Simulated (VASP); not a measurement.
# NaAl3 (I4/mmm) in VASP: reference runs

Aim: a first look at NaAl3 with PBE, on the cell as given and on a disturbed one, then over a range of volumes.

All numbers are computed with VASP 6.6.1; they aren't measurements. Logs are shortened: lines on timing, memory, paths and dates and some standing lists are left out, and cuts for length are marked.

## (1) The crystal as given

The structure is tetragonal, space group I4/mmm (No. 139). Conventional cell: a = 4.375 Å, b = 4.375 Å, c = 7.960 Å, α = 90.00°, β = 90.00°, γ = 90.00°. Al (site symmetry 4/mmm) has 8 Al at 2.96 Å and 4 Na at 3.09 Å as nearest neighbours. Al (site symmetry -4m2) has 8 Al at 2.96 to 3.09 Å and 4 Na at 2.96 Å as nearest neighbours. Around Na (site symmetry 4/mmm) lie 12 Al at 2.96 to 3.09 Å.

The cell comes from a database or a generator and needn't be the stable form of this composition.

## (2) Single point, PBE

File INCAR:

```
PREC = Accurate ; ENCUT = 520
EDIFF = 1E-7 ; ISMEAR = -1
SIGMA = 0.05 ; LREAL = False
LASPH = True ; NELM = 100
ALGO = Normal ; ISIF = 2
LWAVE = False ; LCHARG = False
GGA = PE ; NBANDS = 16
```

File KPOINTS:

```
Automatic mesh
0
Gamma
  9 9 9
```

File POSCAR:

```
NaAl3
1.0
   -2.1877210000      2.1877210000      3.9802060000
    2.1877210000     -2.1877210000      3.9802060000
    2.1877210000      2.1877210000     -3.9802060000
Al Na
3 1
Direct
    0.5000000000      0.5000000000      0.0000000000
    0.2500000000      0.7500000000      0.5000000000
    0.7500000000      0.2500000000      0.5000000000
    0.0000000000      0.0000000000      0.0000000000
```

Potentials or basis: VASP PAW PBE potentials, release 64 (Al, Na_pv).

Run with:

```
$ cat potpaw_PBE.64/Al/POTCAR potpaw_PBE.64/Na_pv/POTCAR > POTCAR
$ mpirun -np 1 vasp_std > vasp.out
```

OUTCAR:

```text
PREC = Accurate
   ENCUT = 520
   EDIFF = 1E-7
   ISMEAR = -1
   LREAL = False
   LASPH = True
   NELM = 100
   ISIF = 2
   GGA = PE

 ion  position               nearest neighbor table
   1  0.500  0.500  0.000-   2 2.96   3 2.96   2 2.96   3 2.96   2 2.96   3 2.96   2 2.96   3 2.96

   2  0.250  0.750  0.500-   4 2.96   1 2.96   1 2.96   4 2.96   1 2.96   4 2.96   4 2.96   1 2.96
                             3 3.09   3 3.09   3 3.09   3 3.09
   3  0.750  0.250  0.500-   1 2.96   4 2.96   1 2.96   4 2.96   1 2.96   4 2.96   1 2.96   4 2.96
                             2 3.09   2 3.09   2 3.09   2 3.09
   4  0.000  0.000  0.000-   3 2.96   2 2.96   2 2.96   3 2.96   2 2.96   3 2.96   3 2.96   2 2.96

  LATTYP: Found a body centered tetragonal cell.
 ALAT       =     4.3754420000
 C/A-ratio  =     1.8193389376

  Lattice vectors:

 A1 = (  -2.1877210000,   2.1877210000,   3.9802060000)
 A2 = (   2.1877210000,  -2.1877210000,   3.9802060000)
 A3 = (   2.1877210000,   2.1877210000,  -3.9802060000)

Analysis of symmetry for initial positions (statically):
=====================================================================
 Subroutine PRICEL returns:
 Original cell was already a primitive cell.

 Routine SETGRP: Setting up the symmetry group for a
 body centered tetragonal supercell.

 Subroutine GETGRP returns: Found 16 space group operations
 (whereof 16 operations were pure point group operations)
 out of a pool of 16 trial point group operations.

The static configuration has the point symmetry D_4h.

Analysis of symmetry for dynamics (positions and initial velocities):
=====================================================================
 Subroutine PRICEL returns:
 Original cell was already a primitive cell.

 Routine SETGRP: Setting up the symmetry group for a
 body centered tetragonal supercell.

 Subroutine GETGRP returns: Found 16 space group operations
 (whereof 16 operations were pure point group operations)
 out of a pool of 16 trial point group operations.

The dynamic configuration has the point symmetry D_4h.

 Subroutine INISYM returns: Found 16 space group operations
 (whereof 16 operations are pure point group operations),
 and found     1 'primitive' translations

----------------------------------------------------------------------------------------

                                     Primitive cell

  volume of cell :      76.1990
[... 89 lines left out ...]
   LSORBIT =      F    spin-orbit coupling
   LASPH  =      T    aspherical Exc in radial PAW
   ENCUT  =  520.0 eV  38.22 Ry    6.18 a.u.   9.37  9.37  9.37*2*pi/ulx,y,z
   NELM   =    100;   NELMIN=  2; NELMDL= -5     # of ELM steps
   EDIFF  = 0.1E-06   stopping-criterion for ELM
   LREAL  =      F    real-space projection
   EDIFFG = 0.1E-05   stopping-criterion for IOM
   NSW    =      0    number of steps for IOM
   IBRION =     -1    ionic relax: 0-MD 1-quasi-New 2-CG
   NFREE  =      0    steps in history (QN), initial steepest desc. (CG)
   ISIF   =      2    stress and relaxation
   ISYM   =      2    0-nonsym 1-usesym 2-fastsym
   POTIM  = 0.5000    time-step for ionic-motion
   TEBEG  =    0.0;   TEEND  =   0.0 temperature during run
   PSTRESS=    0.0 pullay stress
   NELECT =      16.0000    total number of electrons
   NUPDOWN=      -1.0000    fix difference up-down
   EMIN   =  10.00;   EMAX   =-10.00  energy-range for DOS
   EFERMI =   0.00;   METHOD = LEGACY
   ISMEAR =    -1;   SIGMA  =   0.05  broadening in eV -4-tet -1-fermi 0-gaus
   EFERMI_NEDOS =   21; number of points for ismear=-14 and -15
   IALGO  =     38    algorithm
   IMIX   =      4    mixing-type and parameters
     AMIX     =   0.40;   BMIX     =  1.00
     AMIX_MAG =   1.60;   BMIX_MAG =  1.00
  volume/ion in A,a.u.               =      19.05       128.55
  Fermi-wavevector in a.u.,A,eV,Ry     =   0.973042  1.838783 12.882148  0.946811
  Thomas-Fermi vector in A             =   2.103390
   LORBIT       =      0    0 simple, 1 ext, 2 COOP (PROOUT), +10 PAW based schemes
   GGA     = PE    functional components
   LHFCALC =     F    Hartree Fock is set to
   AEXX    =    0.0000 exact exchange contribution
   IVDW    =     0    specifies the selected vdW correction
   LEPSILON=     F    determine dielectric tensor
   LRPA    =     F    only Hartree local field effects (RPA)
 non-spin polarized calculation
  energy-cutoff  :      520.00
  volume of cell :       76.20
 maximum number of plane-waves:      2066
 NGX is ok and might be reduce to    40
   NGX = 19   NGY = 19   NGZ = 19

 number of electron      16.0000004 magnetization

 Free energy of the ion-electron system (eV)
  ---------------------------------------------------
  ext. energy  EPLUGINS =         0.00000000
  ---------------------------------------------------
  free energy    TOTEN  =       -11.81334380 eV

  energy without entropy =      -11.80039064  energy(sigma->0) =      -11.80686722

 E-fermi :   5.4683     XC(G=0):  -9.4210

 val. band max:        5.4589906649   @ k =  -0.1111  -0.3333   0.1111
 cond. band min:       5.4973032037   @ k =  -0.3333   0.2222   0.0000
 fundamental gap:      0.0383125388
 Fermi energy:         5.4683307804

 k-point     1 :       0.0000    0.0000    0.0000
  band No.  band energies     occupation
      1     -18.5580      2.00000
      2     -18.5324      2.00000
      3     -18.5324      2.00000
      4      -3.6959      2.00000
      5       4.4654      2.00000
      6       5.0206      1.99974
[... 433 lines left out ...]
      3     -18.5376      2.00000
      4      -0.0633      2.00000
      5      -0.0066      2.00000
      6       0.9657      2.00000
[... 8 lines left out ...]
     15      13.7798      0.00000
     16      14.3016      0.00000

 [... further k-points ...]
[... 5 lines left out ...]
  --------------------------------------------------------------------------------------
  -------------------------------------------------------------------------------------
  Total       -0.2262116     -0.2262116      0.3697793      0.0000000      0.0000000     -0.0000000
  in kB       -4.7563750     -4.7563750      7.7750601      0.0000000      0.0000000     -0.0000000
  external PRESSURE =      -0.5792300 kB  Pullay stress =       0.0000000 kB

 VOLUME and BASIS-vectors are now :
 -----------------------------------------------------------------------------
  energy-cutoff  :      520.00
  volume of cell :       76.20
      direct lattice vectors                 reciprocal lattice vectors
    -2.187721000  2.187721000  3.980206000     0.000000000  0.228548339  0.125621639
     2.187721000 -2.187721000  3.980206000     0.228548339  0.000000000  0.125621639
     2.187721000  2.187721000 -3.980206000     0.228548339  0.228548339  0.000000000

 POSITION                                       TOTAL-FORCE (eV/Angst)
 -----------------------------------------------------------------------------------
      0.00000      0.00000      3.98021         0.000000     -0.000000     -0.000000
      2.18772      0.00000      1.99010        -0.000000      0.000000      0.000000
      0.00000      2.18772      1.99010        -0.000000     -0.000000     -0.000000
      0.00000      0.00000      0.00000         0.000000     -0.000000     -0.000000
 -----------------------------------------------------------------------------------
    total drift:                               -0.000000     -0.000000     -0.000000

  FREE ENERGIE OF THE ION-ELECTRON SYSTEM (eV)
  ---------------------------------------------------
  free  energy   TOTEN  =       -11.8133438004 eV

  energy  without entropy=      -11.8003906412  energy(sigma->0) =      -11.80686722
```

stdout:

```text
POSCAR found type information on POSCAR AlNa
 POSCAR found :  2 types and       4 ions
 scaLAPACK will be used
 LDA part: xc-table for (Slater+PW92), standard interpolation
 POSCAR, INCAR and KPOINTS ok, starting setup
 FFT: planning ... GRIDC
 FFT: planning ... GRID_SOFT
 FFT: planning ... GRID
 WAVECAR not read
 entering main loop
```

Wall time 89 s (1 thread of Intel Xeon Platinum 8488C (Sapphire Rapids), shared host); peak memory 0.26 GiB.

Results:

```yaml
Free_energy: -11.8133 eV
Pressure: -0.1 GPa
Band_gap_on_the_k_mesh: none (metal or under the smearing width)
```

[end of part 1 of 3]
